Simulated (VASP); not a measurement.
# NaAg2 (Fd-3m) in VASP: further runs

NaAg2 is run at these levels: r2SCAN; tasks: single point.

Everything below comes from runs of VASP 6.6.1. Logs are shortened: lines on timing, memory, paths and dates and some standing lists are left out, and cuts for length are marked.

## 1. The cell of the first run

It takes space group Fd-3m (No. 227, cubic). Conventional cell: a = 7.970 Å, b = 7.970 Å, c = 7.970 Å, α = 90.00°, β = 90.00°, γ = 90.00°. Within 4.3 Å of Na (site symmetry -43m) lie 12 Ag at 3.30 Å and 4 Na at 3.45 Å. Within 3.7 Å of Ag (site symmetry -3m) lie 6 Ag at 2.82 Å and 6 Na at 3.30 Å.

## 2. Single point, r2SCAN

Contents of POSCAR:

```
NaAg2
1.0
    0.0000000000      3.9851600200      3.9851600200
    3.9851600200      0.0000000000      3.9851600200
    3.9851600200      3.9851600200      0.0000000000
Na Ag
2 4
Direct
    0.0000000000      0.0000000000      0.0000000000
    0.2500000000      0.2500000000      0.2500000000
    0.6250000000      0.6250000000      0.6250000000
    0.1250000000      0.6250000000      0.6250000000
    0.6250000000      0.6250000000      0.1250000000
    0.6250000000      0.1250000000      0.6250000000
```

Contents of INCAR.step1:

```
  PREC = Accurate
  ENCUT = 520
  ISMEAR = -1
  SIGMA = 0.1
  LREAL = False
  LASPH = True
  NELM = 100
  NBANDS = 38
  GGA = PE
  ALGO = Normal
  EDIFF = 1E-4
  LWAVE = True
  LCHARG = False
```

Contents of INCAR.step2:

```
  PREC = Accurate
  ENCUT = 520
  EDIFF = 1E-7
  ISMEAR = -1
  SIGMA = 0.1
  LREAL = False
  LASPH = True
  NELM = 100
  ALGO = Normal
  ISIF = 2
  LWAVE = False
  LCHARG = False
  METAGGA = R2SCAN
  LMIXTAU = True
  NBANDS = 38
  ISTART = 1
```

Contents of KPOINTS:

```
Automatic mesh
0
Gamma
  8 8 8
```

Potentials or basis: VASP PAW PBE potentials, release 64 (Na_pv, Ag).

The run is started by

```sh
> cat potpaw_PBE.64/Na_pv/POTCAR potpaw_PBE.64/Ag/POTCAR > POTCAR
> cp INCAR.step1 INCAR
> mpirun -np 1 vasp_std > vasp.out
> cp INCAR.step2 INCAR
> mpirun -np 1 vasp_std > vasp.out
```

OUTCAR:

```text
PREC = Accurate
   ENCUT = 520
   EDIFF = 1E-7
   ISMEAR = -1
   LREAL = False
   LASPH = True
   NELM = 100
   ISIF = 2
   METAGGA = R2SCAN
   ISTART = 1

 ion  position               nearest neighbor table
   1  0.000  0.000  0.000-
   2  0.250  0.250  0.250-
   3  0.625  0.625  0.625-   4 2.82   5 2.82   6 2.82   5 2.82   6 2.82   4 2.82
   4  0.125  0.625  0.625-   3 2.82   5 2.82   6 2.82   3 2.82   5 2.82   6 2.82
   5  0.625  0.625  0.125-   3 2.82   3 2.82   4 2.82   6 2.82   6 2.82   4 2.82
   6  0.625  0.125  0.625-   3 2.82   5 2.82   3 2.82   4 2.82   5 2.82   4 2.82

  LATTYP: Found a face centered cubic cell.
 ALAT       =     7.9703200400

  Lattice vectors:

 A1 = (   0.0000000000,   3.9851600200,   3.9851600200)
 A2 = (   3.9851600200,   0.0000000000,   3.9851600200)
 A3 = (   3.9851600200,   3.9851600200,   0.0000000000)

Analysis of symmetry for initial positions (statically):
=====================================================================
 Subroutine PRICEL returns:
 Original cell was already a primitive cell.

 Routine SETGRP: Setting up the symmetry group for a
 face centered cubic supercell.

 Subroutine GETGRP returns: Found 48 space group operations
 (whereof 24 operations were pure point group operations)
 out of a pool of 48 trial point group operations.

The static configuration has the point symmetry T_d .
 The point group associated with its full space group is O_h .

Analysis of symmetry for dynamics (positions and initial velocities):
=====================================================================
 Subroutine PRICEL returns:
 Original cell was already a primitive cell.

 Routine SETGRP: Setting up the symmetry group for a
 face centered cubic supercell.

 Subroutine GETGRP returns: Found 48 space group operations
 (whereof 24 operations were pure point group operations)
 out of a pool of 48 trial point group operations.

The dynamic configuration has the point symmetry T_d .
 The point group associated with its full space group is O_h .

 Subroutine INISYM returns: Found 48 space group operations
 (whereof 24 operations are pure point group operations),
 and found     1 'primitive' translations

----------------------------------------------------------------------------------------

                                     Primitive cell

  volume of cell :     126.5806

  direct lattice vectors                    reciprocal lattice vectors
     0.000000000  3.985160020  3.985160020    -0.125465476  0.125465476  0.125465476
     3.985160020  0.000000000  3.985160020     0.125465476 -0.125465476  0.125465476
     3.985160020  3.985160020  0.000000000     0.125465476  0.125465476 -0.125465476

  length of vectors
     5.635867349  5.635867349  5.635867349     0.217312580  0.217312580  0.217312580

  position of ions in fractional coordinates (direct lattice)
     0.000000000  0.000000000  0.000000000
     0.250000000  0.250000000  0.250000000
     0.625000000  0.625000000  0.625000000
     0.125000000  0.625000000  0.625000000
     0.625000000  0.625000000  0.125000000
     0.625000000  0.125000000  0.625000000

  ion indices of the primitive-cell ions
   primitive index   ion index
                 1           1
                 2           2
                 3           3
                 4           4
                 5           5
                 6           6

----------------------------------------------------------------------------------------

 KPOINTS: Automatic mesh

Automatic generation of k-mesh.
 Grid dimensions read from file:
 generate k-points for:    8    8    8

 Generating k-lattice:

  Cartesian coordinates                     Fractional coordinates (reciprocal lattice)
    -0.015683185  0.015683185  0.015683185     0.125000000  0.000000000  0.000000000
     0.015683185 -0.015683185  0.015683185     0.000000000  0.125000000  0.000000000
     0.015683185  0.015683185 -0.015683185     0.000000000  0.000000000  0.125000000

  Length of vectors
     0.027164072  0.027164072  0.027164072

  Shift w.r.t. Gamma in fractional coordinates (k-lattice)
     0.000000000  0.000000000  0.000000000

 Subroutine IBZKPT returns following result:
 ===========================================

 Found     29 irreducible k-points:

 Following reciprocal coordinates:
            Coordinates               Weight
  0.000000  0.000000  0.000000      1.000000
  0.125000  0.000000  0.000000      8.000000
  0.250000  0.000000  0.000000      8.000000
  0.375000  0.000000  0.000000      8.000000
  0.500000  0.000000  0.000000      4.000000
  0.125000  0.125000  0.000000      6.000000
[... 16 lines left out ...]
  0.500000  0.250000  0.125000     48.000000
 -0.375000  0.250000  0.125000     24.000000
 [... further k-points ...]
   k-points           NKPTS =     29   k-points in BZ     NKDIM =     29   number of bands    NBANDS=     38
   number of dos      NEDOS =    301   number of ions     NIONS =      6
   total plane-waves  NPLWV =  74088
   dimension x,y,z NGX =    42 NGY =   42 NGZ =   42
   dimension x,y,z NGXF=    84 NGYF=   84 NGZF=   84
   ions per type =               2   4
   NGX,Y,Z   is equivalent  to a cutoff of  12.39, 12.39, 12.39 a.u.
   NGXF,Y,Z  is equivalent  to a cutoff of  24.78, 24.78, 24.78 a.u.
 SYSTEM =  unknown system
   PREC   = accura    normal or accurate (medium, high low for compatibility)
   ISTART =      1    job   : 0-new  1-cont  2-samecut
   ICHARG =      0    charge: 1-file 2-atom 10-const
   ISPIN  =      1    spin polarized calculation?
   LNONCOLLINEAR =      F non collinear calculations
   LSORBIT =      F    spin-orbit coupling
   LASPH  =      T    aspherical Exc in radial PAW
   ENCUT  =  520.0 eV  38.22 Ry    6.18 a.u.  10.48 10.48 10.48*2*pi/ulx,y,z
   NELM   =    100;   NELMIN=  2; NELMDL=  0     # of ELM steps
   EDIFF  = 0.1E-06   stopping-criterion for ELM
   LREAL  =      F    real-space projection
   EDIFFG = 0.1E-05   stopping-criterion for IOM
   NSW    =      0    number of steps for IOM
   IBRION =     -1    ionic relax: 0-MD 1-quasi-New 2-CG
   NFREE  =      0    steps in history (QN), initial steepest desc. (CG)
   ISIF   =      2    stress and relaxation
   ISYM   =      2    0-nonsym 1-usesym 2-fastsym
   POTIM  = 0.5000    time-step for ionic-motion
   TEBEG  =    0.0;   TEEND  =   0.0 temperature during run
   PSTRESS=    0.0 pullay stress
   NELECT =      58.0000    total number of electrons
   NUPDOWN=      -1.0000    fix difference up-down
   EMIN   =  10.00;   EMAX   =-10.00  energy-range for DOS
   EFERMI =   0.00;   METHOD = LEGACY
   ISMEAR =    -1;   SIGMA  =   0.10  broadening in eV -4-tet -1-fermi 0-gaus
   EFERMI_NEDOS =   21; number of points for ismear=-14 and -15
   IALGO  =     38    algorithm
   IMIX   =      4    mixing-type and parameters
     AMIX     =   0.40;   BMIX     =  1.00
     AMIX_MAG =   1.60;   BMIX_MAG =  1.00
  volume/ion in A,a.u.               =      21.10       142.37
  Fermi-wavevector in a.u.,A,eV,Ry     =   1.262104  2.385030 21.672801  1.592906
  Thomas-Fermi vector in A             =   2.395529
   LORBIT       =      0    0 simple, 1 ext, 2 COOP (PROOUT), +10 PAW based schemes
   METAGGA = R2SCAN    functional components
   LHFCALC =     F    Hartree Fock is set to
   AEXX    =    0.0000 exact exchange contribution
   IVDW    =     0    specifies the selected vdW correction
   LEPSILON=     F    determine dielectric tensor
   LRPA    =     F    only Hartree local field effects (RPA)
 non-spin polarized calculation
  energy-cutoff  :      520.00
  volume of cell :      126.58
 maximum number of plane-waves:      3479
 NGX is ok and might be reduce to    42
   NGX = 21   NGY = 21   NGZ = 21

 number of electron      57.9999983 magnetization

 Free energy of the ion-electron system (eV)
  ---------------------------------------------------
  ext. energy  EPLUGINS =         0.00000000
  ---------------------------------------------------
  free energy    TOTEN  =       -93.04245393 eV

  energy without entropy =      -92.99524794  energy(sigma->0) =      -93.01885093

 E-fermi :   4.8050     XC(G=0): -10.5374

 val. band max:        4.7977137585   @ k =   0.1250   0.0000   0.0000
 cond. band min:       4.8972509080   @ k =   0.1250   0.1250   0.0000
 fundamental gap:      0.0995371495
 Fermi energy:         4.8050033051

 k-point     1 :       0.0000    0.0000    0.0000
  band No.  band energies     occupation
      1     -20.6309      2.00000
      2     -20.6305      2.00000
      3     -20.6305      2.00000
      4     -20.6103      2.00000
      5     -20.6099      2.00000
      6     -20.6099      2.00000
[... 30 lines left out ...]
     37      10.3411      0.00000
     38      11.8261      0.00000

 k-point     2 :       0.1250    0.0000    0.0000
  band No.  band energies     occupation
      1     -20.6312      2.00000
      2     -20.6308      2.00000
      3     -20.6304      2.00000
      4     -20.6102      2.00000
      5     -20.6098      2.00000
      6     -20.6095      2.00000
[... 30 lines left out ...]
     37      10.7810      0.00000
     38      11.3792      0.00000

 k-point     3 :       0.2500    0.0000    0.0000
  band No.  band energies     occupation
      1     -20.6320      2.00000
      2     -20.6316      2.00000
      3     -20.6303      2.00000
      4     -20.6105      2.00000
      5     -20.6091      2.00000
      6     -20.6087      2.00000
[... 30 lines left out ...]
     37      11.2512      0.00000
     38      12.3703      0.00000

 k-point     4 :       0.3750    0.0000    0.0000
  band No.  band energies     occupation
      1     -20.6327      2.00000
      2     -20.6323      2.00000
      3     -20.6304      2.00000
      4     -20.6106      2.00000
      5     -20.6084      2.00000
      6     -20.6080      2.00000
[... 30 lines left out ...]
     37      12.0265      0.00000
     38      13.6934      0.00000
[... 703 lines left out ...]
      4     -20.6131      2.00000
      5     -20.6079      2.00000
      6     -20.6072      2.00000
[... 30 lines left out ...]
     37      12.1839      0.00000
     38      12.6590      0.00000

 k-point    23 :       0.5000    0.2500    0.1250
  band No.  band energies     occupation
      1     -20.6348      2.00000
      2     -20.6333      2.00000
      3     -20.6267      2.00000
      4     -20.6143      2.00000
      5     -20.6073      2.00000
      6     -20.6063      2.00000
[... 30 lines left out ...]
     37      11.8754      0.00000
     38      13.2503      0.00000

 k-point    24 :      -0.3750    0.2500    0.1250
  band No.  band energies     occupation
      1     -20.6352      2.00000
      2     -20.6336      2.00000
      3     -20.6262      2.00000
      4     -20.6148      2.00000
      5     -20.6070      2.00000
      6     -20.6059      2.00000
[... 30 lines left out ...]
     37      12.2285      0.00000
     38      13.2049      0.00000

 [... further k-points ...]
[... 5 lines left out ...]
  --------------------------------------------------------------------------------------
  -------------------------------------------------------------------------------------
  Total       -0.8057941     -0.8057941     -0.8057941      0.0000000      0.0000000      0.0000000
  in kB      -10.1992296    -10.1992296    -10.1992296      0.0000000      0.0000000      0.0000000
  external PRESSURE =     -10.1992296 kB  Pullay stress =       0.0000000 kB

 VOLUME and BASIS-vectors are now :
 -----------------------------------------------------------------------------
  energy-cutoff  :      520.00
  volume of cell :      126.58
      direct lattice vectors                 reciprocal lattice vectors
     0.000000000  3.985160020  3.985160020    -0.125465476  0.125465476  0.125465476
     3.985160020  0.000000000  3.985160020     0.125465476 -0.125465476  0.125465476
     3.985160020  3.985160020  0.000000000     0.125465476  0.125465476 -0.125465476

 POSITION                                       TOTAL-FORCE (eV/Angst)
 -----------------------------------------------------------------------------------
      0.00000      0.00000      0.00000        -0.000000      0.000000      0.000000
      1.99258      1.99258      1.99258         0.000000     -0.000000     -0.000000
      4.98145      4.98145      4.98145        -0.000000      0.000000     -0.000000
      4.98145      2.98887      2.98887        -0.000000      0.000000     -0.000000
      2.98887      2.98887      4.98145        -0.000000      0.000000     -0.000000
      2.98887      4.98145      2.98887        -0.000000      0.000000     -0.000000
 -----------------------------------------------------------------------------------
    total drift:                                0.000000      0.000000      0.000000

  FREE ENERGIE OF THE ION-ELECTRON SYSTEM (eV)
  ---------------------------------------------------
  free  energy   TOTEN  =       -93.0424539252 eV

  energy  without entropy=      -92.9952479374  energy(sigma->0) =      -93.01885093
```

Wall time 5.3 min (1 thread of Intel Xeon 6975P-C (Granite Rapids), shared host); peak memory 0.34 GiB.

Results:

| Item | Value |
| --- | --- |
| Free energy | -93.0425 eV |
| Pressure | -1.0 GPa |
| Band gap on the k mesh | zero (bands 29 and 30 overlap by 2.49 eV) |

Levels at points of the mesh, in eV from the Fermi level:
```tsv
k point	band 26	band 27	band 28	band 29	band 30	band 31	band 32	band 33
(0.00, 0.00, 0.00)	-3.03	-3.03	0.62	1.24	1.24	1.24	3.39	3.39
(0.50, 0.00, 0.00)	-3.97	-3.68	-3.03	0.73	1.74	1.74	2.01	2.01
(0.50, 0.50, 0.00)	-4.01	-3.53	-3.53	0.13	0.13	0.60	0.60	7.03
```

Caveat: the PAW data sets were made with another functional, which shifts forces and pressure a little.

## 3. Single point, r2SCAN

This run uses another cell than the first one, of 21.51 Å³/atom.

POSCAR: that of step 2 with these lines changed.

```diff
@@ -2,5 +2,5 @@
 1.0
-    0.0000000000      3.9851600200      3.9851600200
-    3.9851600200      0.0000000000      3.9851600200
-    3.9851600200      3.9851600200      0.0000000000
+    0.0000000000      4.0110384100      4.0110384100
+    4.0110384100      0.0000000000      4.0110384100
+    4.0110384100      4.0110384100      0.0000000000
 Na Ag
```

Contents of INCAR.step1:

```
SYSTEM = NaAg2
  PREC = Accurate
  ENCUT = 520
  ISMEAR = -1
  SIGMA = 0.1
  LREAL = .False.
  LASPH = .True.
  NELM = 80
  NBANDS = 38
  GGA = PE
  ALGO = Normal
  EDIFF = 1E-4
  LWAVE = .True.
  LCHARG = .False.
```

Contents of INCAR.step2:

```
SYSTEM = NaAg2
  PREC = Accurate
  ENCUT = 520
  EDIFF = 1E-6
  ISMEAR = -1
  SIGMA = 0.1
  LREAL = .False.
  LASPH = .True.
  NELM = 80
  ALGO = Normal
  ISIF = 2
  LWAVE = .False.
  LCHARG = .False.
  METAGGA = R2SCAN
  LMIXTAU = .True.
  NBANDS = 38
  ISTART = 1
```

Contents of KPOINTS:

```
Automatic mesh
0
Gamma
  8 8 8
  0 0 0
```

Potentials or basis: VASP PAW PBE potentials, release 64 (Na_pv, Ag).

The run is started by

```sh
> cat potpaw_PBE.64/Na_pv/POTCAR potpaw_PBE.64/Ag/POTCAR > POTCAR
> cp INCAR.step1 INCAR
> mpirun -np 1 vasp_std > vasp.out
> cp INCAR.step2 INCAR
> mpirun -np 1 vasp_std > vasp.out
```

Wall time 4.5 min (1 thread of Intel Xeon 6975P-C (Granite Rapids), shared host); peak memory 0.34 GiB.

It converged, with:

```yaml
Free_energy: -93.0196 eV
Pressure: -1.9 GPa
Band_gap_on_the_k_mesh: zero (bands 29 and 30 overlap by 2.49 eV)
```

Levels at points of the mesh, in eV from the Fermi level:
| k point | band 26 | band 27 | band 28 | band 29 | band 30 | band 31 | band 32 | band 33 |
| --- | --- | --- | --- | --- | --- | --- | --- | --- |
| (0.00, 0.00, 0.00) | -3.04 | -3.04 | 0.63 | 1.26 | 1.26 | 1.26 | 3.37 | 3.37 |
| (0.50, 0.00, 0.00) | -3.95 | -3.61 | -3.04 | 0.72 | 1.73 | 1.73 | 1.96 | 1.96 |
| (0.50, 0.50, 0.00) | -3.99 | -3.48 | -3.48 | 0.11 | 0.11 | 0.60 | 0.60 | 6.96 |

Caveat: the PAW data sets were made with another functional, which shifts forces and pressure a little.

[end of part 1 of 2]

The gap in the log of VASP goes by the Fermi energy; the results here count the filled bands.